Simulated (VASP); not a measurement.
# LaSb2Au: the relaxed cell at several levels

How close do the usual functionals, with and without dispersion, come to the cell of LaSb2Au? The levels: LDA, PBEsol, r2SCAN, r2SCAN + rVV10, vdW-DF-cx and r2SCAN + D4. The start is a cell from a database of measured crystal structures.

Method: LDA; plane waves and PAW (La, Sb, Au), in the first sound run; inputs show where later runs differ, in VASP 6.6.1.

**1. The starting structure**

Before any relaxation, the start is as follows. The structure is tetragonal, space group P4/nmm (No. 129). Conventional cell: a = 4.436 Å, b = 4.436 Å, c = 10.432 Å, α = 90.00°, β = 90.00°, γ = 90.00°. La has 8 Sb at 3.24 to 3.45 Å and 4 Au at 3.40 Å nearest. Nearest to Sb lie 4 Au at 2.84 Å and 4 La at 3.24 Å. Nearest to Sb lie 4 Sb at 3.14 Å and 4 La at 3.45 Å. Au has 4 Sb at 2.84 Å and 4 Au at 3.14 Å and 4 La at 3.40 Å nearest. Farther neighbours are not listed.

**2. Relaxation with LDA**

Properties are meant for the cell that this level of theory prefers, so cell and atoms are relaxed first (ISIF = 3) until forces and stress are small; EDIFFG sets the threshold. LDA, the lowest rung, knows the local density alone.

File INCAR:

```
SYSTEM = LaSb2Au
PREC = Accurate
ENCUT = 520
EDIFF = 1E-06
NELM = 100
ISMEAR = -1
SIGMA = 0.05
LREAL = .FALSE.
ALGO = Normal
GGA = CA
NBANDS = 40
LASPH = .TRUE.
LORBIT = 11
LWAVE = .FALSE.
LCHARG = .FALSE.
KPAR = 4
NCORE = 2
IBRION = 2
NSW = 60
ISIF = 3
EDIFFG = -0.01
```

File POSCAR:

```
LaSb2Au
1.0
    4.4360000000      0.0000000000      0.0000000000
    0.0000000000      4.4360000000      0.0000000000
    0.0000000000      0.0000000000     10.4320000000
La Sb Au
2 4 2
Direct
    0.5000000000      0.0000000000      0.7531500000
    0.0000000000      0.5000000000      0.2468500000
    0.5000000000      0.0000000000      0.1694000000
    0.0000000000      0.5000000000      0.8306000000
    0.0000000000      0.0000000000      0.5000000000
    0.5000000000      0.5000000000      0.5000000000
    0.0000000000      0.0000000000      0.0000000000
    0.5000000000      0.5000000000      0.0000000000
```

File KPOINTS:

```
Automatic mesh
0
Gamma
5 5 2
0 0 0
```

Potentials, in the order of the species: La, Sb and Au (PBE family, release 64).

Launch:

```console
$ mpirun -np 8 vasp_std
```

The program printed:

```text
[banner, memory and clock lines left out]
running    8 mpi-ranks, on    1 nodes
 distrk:  each k-point on    2 cores,    4 groups
 distr:  one band on    2 cores,    1 groups

 POSCAR found type information on POSCAR LaSbAu
 POSCAR found :  3 types and       8 ions
|                                                                             |
|               ----> ADVICE to this user running VASP <----                  |
|                                                                             |
|     You enforced a specific xc type in the INCAR file but a different       |
|     [... a line on the potential file left out ...]
|     I HOPE YOU KNOW WHAT YOU ARE DOING!                                     |
|                                                                             |

 LDA part: xc-table for (Slater(with rela. corr.)+CA(PZ))
 , standard interpolation
 POSCAR, INCAR and KPOINTS ok, starting setup
 FFT: planning ... GRIDC
 FFT: planning ... GRID_SOFT
 FFT: planning ... GRID
 WAVECAR not read
 entering main loop
       N       E                     dE             d eps       ncg     rms          rms(c)
DAV:   1     0.590647597505E+03    0.59065E+03   -0.23391E+04   960   0.191E+03
DAV:   2     0.947279784189E+02   -0.49592E+03   -0.45696E+03  1144   0.367E+02
DAV:   3    -0.246929662298E+02   -0.11942E+03   -0.11379E+03  1400   0.181E+02
DAV:   4    -0.460072325017E+02   -0.21314E+02   -0.20236E+02  1800   0.682E+01
DAV:   5    -0.487601545929E+02   -0.27529E+01   -0.25415E+01  1776   0.227E+01    0.139E+01
DAV:   6    -0.462808522170E+02    0.24793E+01   -0.59297E+01  1688   0.466E+01    0.125E+01
DAV:   7    -0.460078568569E+02    0.27300E+00   -0.79812E+00  1584   0.221E+01    0.642E+00
DAV:   8    -0.458544189322E+02    0.15344E+00   -0.23327E+00  1584   0.849E+00    0.186E+00
DAV:   9    -0.458417346783E+02    0.12684E-01   -0.27115E-01  1680   0.359E+00    0.600E-01
DAV:  10    -0.458376920140E+02    0.40427E-02   -0.28224E-02  1688   0.105E+00    0.292E-01
DAV:  11    -0.458365254252E+02    0.11666E-02   -0.67591E-03  1744   0.549E-01    0.115E-01
DAV:  12    -0.458365403259E+02   -0.14901E-04   -0.63757E-04  1416   0.123E-01    0.372E-02
DAV:  13    -0.458365452661E+02   -0.49402E-05   -0.12916E-04  1728   0.724E-02    0.907E-03
DAV:  14    -0.458365447983E+02    0.46783E-06   -0.22441E-05  1512   0.283E-02    0.635E-03
DAV:  15    -0.458365449085E+02   -0.11025E-06   -0.14881E-06   888   0.102E-02
   1 F= -.45836545E+02 E0= -.45820778E+02  d E =-.458365E+02
 curvature:   0.00 expect dE= 0.000E+00 dE for cont linesearch  0.000E+00
 trial: gam= 0.00000 g(F)=  0.103E-01 g(S)=  0.139E+00 ort = 0.000E+00 (trialstep = 0.100E+01)
 search vector abs. value=  0.150E+00
 bond charge predicted
       N       E                     dE             d eps       ncg     rms          rms(c)
DAV:   1    -0.469907248309E+02   -0.11542E+01   -0.27127E+01  1360   0.356E+01    0.623E+00
DAV:   2    -0.459562607042E+02    0.10345E+01   -0.40488E+00  1432   0.166E+01    0.240E+00
DAV:   3    -0.458855508708E+02    0.70710E-01   -0.49724E-01  1584   0.517E+00    0.149E+00
DAV:   4    -0.458600674837E+02    0.25483E-01   -0.14402E-01  1648   0.235E+00    0.337E-01
DAV:   5    -0.458573244677E+02    0.27430E-02   -0.28566E-02  1560   0.115E+00    0.386E-01
DAV:   6    -0.458579645518E+02   -0.64008E-03   -0.57725E-03  1792   0.477E-01    0.101E-01
DAV:   7    -0.458579311084E+02    0.33443E-04   -0.99940E-04  1632   0.171E-01    0.648E-02
DAV:   8    -0.458579571240E+02   -0.26016E-04   -0.20358E-04  1736   0.879E-02    0.223E-02
DAV:   9    -0.458579589165E+02   -0.17926E-05   -0.77118E-05  1624   0.562E-02    0.984E-03
DAV:  10    -0.458579557008E+02    0.32158E-05   -0.18758E-05  1608   0.326E-02    0.436E-03
DAV:  11    -0.458579557476E+02   -0.46790E-07   -0.14932E-06   848   0.942E-03
   2 F= -.45857956E+02 E0= -.45840683E+02  d E =-.214108E-01
[... from here on, the cycles between the ionic steps are left out ...]
   3 F= -.45881273E+02 E0= -.45864735E+02  d E =-.447280E-01
   4 F= -.45900052E+02 E0= -.45883403E+02  d E =-.187790E-01
   5 F= -.45914918E+02 E0= -.45900409E+02  d E =-.336453E-01
   6 F= -.45915194E+02 E0= -.45900268E+02  d E =-.339208E-01
   7 F= -.45916685E+02 E0= -.45902154E+02  d E =-.149142E-02
   8 F= -.45917025E+02 E0= -.45902763E+02  d E =-.183176E-02
   9 F= -.45917804E+02 E0= -.45903688E+02  d E =-.778963E-03
  10 F= -.45918501E+02 E0= -.45904719E+02  d E =-.147531E-02
  11 F= -.45918568E+02 E0= -.45904907E+02  d E =-.669577E-04
  12 F= -.45918689E+02 E0= -.45905383E+02  d E =-.187850E-03
  13 F= -.45918703E+02 E0= -.45905546E+02  d E =-.201999E-03
 curvature:  -2.04 expect dE=-0.725E-04 dE for cont linesearch -0.292E-06
 trial: gam= 0.11553 g(F)=  0.195E-04 g(S)=  0.161E-04 ort = 0.604E-05 (trialstep = 0.879E+00)
 search vector abs. value=  0.404E-04
 bond charge predicted
       N       E                     dE             d eps       ncg     rms          rms(c)
DAV:   1    -0.459187919490E+02   -0.89123E-04   -0.29992E-03  1416   0.479E-01    0.488E-02
DAV:   2    -0.459187319089E+02    0.60040E-04   -0.28814E-04  1544   0.141E-01    0.239E-02
DAV:   3    -0.459187250279E+02    0.68810E-05   -0.32541E-05  1640   0.382E-02    0.155E-02
DAV:   4    -0.459187218503E+02    0.31777E-05   -0.10538E-05  1568   0.211E-02    0.352E-03
DAV:   5    -0.459187215220E+02    0.32825E-06   -0.14145E-06   776   0.106E-02
  14 F= -.45918722E+02 E0= -.45905611E+02  d E =-.187823E-04
 trial-energy change:   -0.000019  1 .order   -0.000021   -0.000032   -0.000011
 step:   1.3130(harm=  1.3130)  dis= 0.00065  next Energy=   -45.918727 (dE=-0.238E-04)
 reached required accuracy - stopping structural energy minimisation
```

Wall time 1.8 min (8 MPI ranks of AMD EPYC 9R14 (Zen 4), shared host); peak memory 1.8 GiB.

The logs omit lines about the potential files and the build; timing stands in the text.

OUTCAR, selected parts (step 2):

```text
ion  position               nearest neighbor table
   1  0.500  0.000  0.753-   4 3.24   4 3.24   4 3.24   4 3.24   8 3.40   8 3.40   7 3.40   7 3.40
                             5 3.45   5 3.45   6 3.45   6 3.45
   2  0.000  0.500  0.247-   3 3.24   3 3.24   3 3.24   3 3.24   7 3.40   8 3.40   8 3.40   7 3.40
                             5 3.45   6 3.45   5 3.45   6 3.45
   3  0.500  0.000  0.169-   7 2.84   8 2.84   8 2.84   7 2.84   2 3.24   2 3.24   2 3.24   2 3.24

  LATTYP: Found a simple tetragonal cell.
 ALAT       =     4.4360000000
 C/A-ratio  =     2.3516681695

 Subroutine GETGRP returns: Found 16 space group operations
 (whereof  8 operations were pure point group operations)

The static configuration has the point symmetry D_2d.
 The point group associated with its full space group is D_4h.

 Found     12 irreducible k-points:

   k-points           NKPTS =     12   k-points in BZ     NKDIM =     12   number of bands    NBANDS=     40

   dimension x,y,z NGX =    36 NGY =   36 NGZ =   80
   dimension x,y,z NGXF=    72 NGYF=   72 NGZF=  160

   ENCUT  =  520.0 eV  38.22 Ry    6.18 a.u.   8.25  8.25 19.40*2*pi/ulx,y,z

   NELECT =      64.0000    total number of electrons

 k-points in reciprocal lattice and weights: Automatic mesh
   0.00000000  0.00000000  0.00000000       0.020
   0.20000000  0.00000000  0.00000000       0.080
   0.40000000  0.00000000  0.00000000       0.080
   0.20000000  0.20000000  0.00000000       0.080
   0.40000000  0.20000000  0.00000000       0.160
   0.40000000  0.40000000  0.00000000       0.080
   0.00000000  0.00000000  0.50000000       0.020
   0.20000000  0.00000000  0.50000000       0.080
   0.40000000  0.00000000  0.50000000       0.080
   0.20000000  0.20000000  0.50000000       0.080
   0.40000000  0.20000000  0.50000000       0.160
   0.40000000  0.40000000  0.50000000       0.080

 average (electrostatic) potential at core
       1 -94.6417       2 -94.6417       3 -83.1354       4 -83.1354       5 -82.9075
       6 -82.9075       7 -64.8513       8 -64.8513

 E-fermi :   8.8631

 k-point     1 :       0.0000    0.0000    0.0000
  band No.  band energies     occupation
    ...
     27       7.1591      2.00000
     28       7.1591      2.00000
     29       7.4193      2.00000
     30       8.5388      1.99695
     31       8.7883      1.63382
     32       9.3266      0.00019
     33       9.3266      0.00019
     34      10.2939      0.00000
     35      10.7298      0.00000
     36      10.7926      0.00000
    ...

 k-point     2 :       0.2000    0.0000    0.0000
  band No.  band energies     occupation
    ...
     27       6.8982      2.00000
     28       7.1288      2.00000
     29       7.4819      2.00000
     30       8.5655      1.99481
     31       8.6575      1.96775
     32       8.9334      0.39370
     33       9.6750      0.00000
     34      10.0374      0.00000
     35      10.1923      0.00000
     36      10.3182      0.00000
    ...

 k-point     3 :       0.4000    0.0000    0.0000
  band No.  band energies     occupation
    ...
     29       7.7226      2.00000
     30       7.7472      2.00000
     31       7.7976      2.00000
     32       7.8759      2.00000
     33       8.8434      1.19480
     34       9.2368      0.00113
     35      10.5964      0.00000
     36      10.7668      0.00000
     37      11.0758      0.00000
     38      11.1313      0.00000
    ...

  Total        0.0253317      0.0253317     -0.0037422      0.0000000      0.0000000      0.0000000
  in kB        0.2046956      0.2046956     -0.0302393      0.0000000      0.0000000      0.0000000
  external PRESSURE =       0.1263840 kB  Pullay stress =       0.0000000 kB

  energy-cutoff  :      520.00
  volume of cell :      198.27
      direct lattice vectors                 reciprocal lattice vectors
     4.436931279 -0.000000000 -0.000000000     0.225380998  0.000000000  0.000000000
     0.000000000  4.436931279 -0.000000000    -0.000000000  0.225380998 -0.000000000
    -0.000000000  0.000000000 10.071672779     0.000000000  0.000000000  0.099288373

 POSITION                                       TOTAL-FORCE (eV/Angst)
 -----------------------------------------------------------------------------------
      2.21847      4.43693      7.53757        -0.000000      0.000000      0.003359
     -0.00000      2.21847      2.53410         0.000000     -0.000000     -0.003359
      2.21847      0.00000      1.75609         0.000000     -0.000000     -0.008120
      4.43693      2.21847      8.31559        -0.000000      0.000000      0.008120
     -0.00000      0.00000      5.03584         0.000000     -0.000000      0.000000
      2.21847      2.21847      5.03584         0.000000      0.000000      0.000000
     -0.00000      4.43693     10.07167         0.000000     -0.000000      0.000000
      2.21847      2.21847     -0.00000         0.000000      0.000000      0.000000
 -----------------------------------------------------------------------------------
    total drift:                                0.000000      0.000000     -0.000000

  FREE ENERGIE OF THE ION-ELECTRON SYSTEM (eV)
  ---------------------------------------------------
  free  energy   TOTEN  =       -45.9187215220 eV

  energy  without entropy=      -45.8924996919  energy(sigma->0) =      -45.90561061

 reached required accuracy - stopping structural energy minimisation

 total charge
# of ion       s       p       d       f       tot
--------------------------------------------------
    1        2.035   5.610   0.787   0.161   8.593
    2        2.035   5.610   0.787   0.161   8.593
    3        1.157   1.288   0.044   0.000   2.489
    4        1.157   1.288   0.044   0.000   2.489
    5        1.192   1.235   0.030   0.000   2.458
    6        1.192   1.235   0.030   0.000   2.458
    7        0.604   0.389   8.734   0.000   9.727
    8        0.604   0.389   8.734   0.000   9.727
--------------------------------------------------
tot          9.977  17.044  19.191   0.323  46.534

[... 3 further parts left out ...]
```

The k-mesh is coarse for a metal. The PAW data sets were made with PBE, though LDA sets exist; this is a small mismatch. The run keeps the 16 symmetry operations of its start, so it cannot find a distortion of lower symmetry.

The steps of the relaxation:

```csv
step,energy less that of the first step (eV),largest force (eV/Å),pressure (GPa),volume (Å³)
1,0.0000,0.3267,-2.11,205.28
2,-0.0214,0.3630,2.20,195.41
3,-0.0447,0.3501,0.27,199.45
4,-0.0635,0.2181,0.20,199.23
5,-0.0784,0.1066,0.04,198.70
6,-0.0786,0.1142,0.06,198.77
7,-0.0801,0.0643,-0.15,199.08
8,-0.0805,0.0345,-0.30,199.30
9,-0.0813,0.0238,-0.20,199.00
10,-0.0820,0.0025,0.03,198.31
11,-0.0820,0.0029,0.03,198.32
12,-0.0821,0.0103,0.00,198.33
13,-0.0822,0.0133,-0.02,198.34
14,-0.0822,0.0081,0.01,198.27
```

```csv
"conventional cell, symmetrised",before,after,change
a (Å),4.436,4.437,+0.0 %
b (Å),4.436,4.437,+0.0 %
c (Å),10.432,10.072,-3.5 %
volume (Å³/atom),25.66,24.78,-3.4 %
```

The atoms that moved most (Å, as changes of fractional coordinates times the final cell):

```csv
atom,dx,dy,dz,length
Sb4,0.000,0.000,-0.050,0.050
Sb3,0.000,0.000,0.050,0.050
La2,0.000,0.000,0.048,0.048
La1,0.000,0.000,-0.048,0.048
```

Final coordinates:

```cif
data_structure
_symmetry_space_group_name_H-M 'P 1'
_symmetry_Int_Tables_number 1
_cell_length_a 4.4369
_cell_length_b 4.4369
_cell_length_c 10.0717
_cell_angle_alpha 90.000
_cell_angle_beta 90.000
_cell_angle_gamma 90.000
_cell_volume 198.27
loop_
_atom_site_label
_atom_site_type_symbol
_atom_site_fract_x
_atom_site_fract_y
_atom_site_fract_z
_atom_site_occupancy
La1 La 0.50000 0.00000 0.74839 1
La2 La 0.00000 0.50000 0.25161 1
Sb3 Sb 0.50000 0.00000 0.17436 1
Sb4 Sb 0.00000 0.50000 0.82564 1
Sb5 Sb 0.00000 0.00000 0.50000 1
Sb6 Sb 0.50000 0.50000 0.50000 1
Au7 Au 0.00000 0.00000 0.00000 1
Au8 Au 0.50000 0.50000 0.00000 1
```

This step gave:

```yaml
electrons: 64
bands: 40
irreducible_k_points: 12
symmetry_operations: 16
free_energy_toten: -45.92 eV
energy_at_zero_smearing: -45.91 eV
fermi_energy: 8.863 eV
pressure: 0.01264 GPa
metallic: yes
scf_cycles_over_all_ionic_steps: 101
```

It ends with a largest force of 0.008 eV/Å and a pressure of 0.01 GPa. The volume lies -3.4 % from that of the database's start, which holds the thermal and zero-point expansion of its experiment. LDA is known to overbind. The conventional cell has a = 4.437 and c = 10.072 Å.

(Part 1 of 3 ends here.)

[Lines on the potential files, build, host, timing and source positions are cut from VASP's logs without a mark.]

[Logs are printed without paths, hosts, clocks, repeated set-up lines and the standing remarks that a program may print on its own settings, such as how far it seeks lower states.]

[Hosts, paths, dates, database ids (printed as entryN), source tags and the programs' standing remarks are cut or masked in the printed files.]

[A measured line is paired with the nearest computed mode of its activity, which favours agreement.]

[In band tables of VASP the shares of atoms and orbitals are scaled to a sum of 1 inside the atoms' spheres.]
